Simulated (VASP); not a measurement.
Set up this calculation in VASP 6.6.1, as the native input.

```yaml
Task: relaxation of cell and atoms
Functional: PBEsol
Potentials_or_basis: VASP PAW PBE potentials, release 64 (Co, Mn_pv)
Cutoff: 600 eV
k_mesh: 8 × 8 × 8
Occupations: fermi-dirac, width 0.05 eV
Spin: collinear spin, ferromagnetic start
Starting_moments: "[2.0, 4.0] μB"
Ladder: gaps
Further_INCAR_settings: ALGO = Fast; EDIFF = 1e-06; IBRION = 2; EDIFFG = -0.005; NSW = 60; ISIF = 3
```

The structure of MnCo lies in POSCAR:

```
MnCo
1.0
    2.8536000000      0.0000000000      0.0000000000
    0.0000000000      2.8536000000      0.0000000000
    0.0000000000      0.0000000000      2.8536000000
Co Mn
1 1
Direct
    0.5000000000      0.5000000000      0.5000000000
    0.0000000000      0.0000000000      0.0000000000
```

The cell comes from a database or a generator and needn't be the stable form of this composition.

These files were run (other wordings do the same):

INCAR

```
SYSTEM = MnCo
PREC     = Accurate       ! precision mode
ENCUT    = 600            ! plane-wave cutoff, eV
EDIFF    = 1E-6           ! SCF threshold, eV
ISMEAR   = -1             ! smearing method
SIGMA    = 0.05           ! smearing width, eV
LREAL    = .False.        ! projectors in reciprocal space
LASPH    = .True.         ! aspherical terms in the spheres
NELM     = 150            ! most SCF steps
ALGO     = Fast           ! electronic algorithm
ISIF     = 3              ! what is computed and relaxed
LWAVE    = .False.        ! write WAVECAR
LCHARG   = .False.        ! write CHGCAR
ISPIN    = 2              ! spin polarisation
MAGMOM   = 2 4            ! initial moments
LORBIT   = 11             ! projections on sites
LMAXMIX  = 4              ! l up to which the mixer works
GGA      = PS             ! functional
IBRION   = 2              ! ionic algorithm
NSW      = 60             ! ionic steps
EDIFFG   = -0.005         ! ionic threshold
```

KPOINTS

```
Automatic mesh
0
Gamma
  8 8 8
  0 0 0
```

Potentials or basis: VASP PAW PBE potentials, release 64 (Co, Mn_pv).

Launch:

```sh
$ cat potpaw_PBE.64/Co/POTCAR potpaw_PBE.64/Mn_pv/POTCAR > POTCAR
$ mpirun -np 1 vasp_std > vasp.out
```

It gave:

* Relaxed volume: 11.09 Å³/atom
* Relaxed cell: a = 2.810 Å, b = 2.810 Å, c = 2.810 Å, α = 90.00°, β = 90.00°, γ = 90.00°
* Space group after relaxing (to 0.05 Å): Pm-3m (No. 221)
* Energy gained by relaxing: 15.8 meV/atom
* Ionic steps: 3
* Pressure after relaxing: 0.0 GPa
* Band gap on the k mesh: none (metal or under the smearing width)
* Net moment: 3.98 μB per cell
* Site moments: Co +1.22; Mn +2.73 μB
* Valence electrons inside the program's atomic spheres: Co 8.38; Mn 11.80

Caveat: the PAW data sets were made with another functional, which shifts forces and pressure a little.

Run time: 32 s on 1 thread of Intel(R) Xeon(R) 6975P-C (Granite Rapids), with other jobs on the host, peak memory 0.17 GiB.
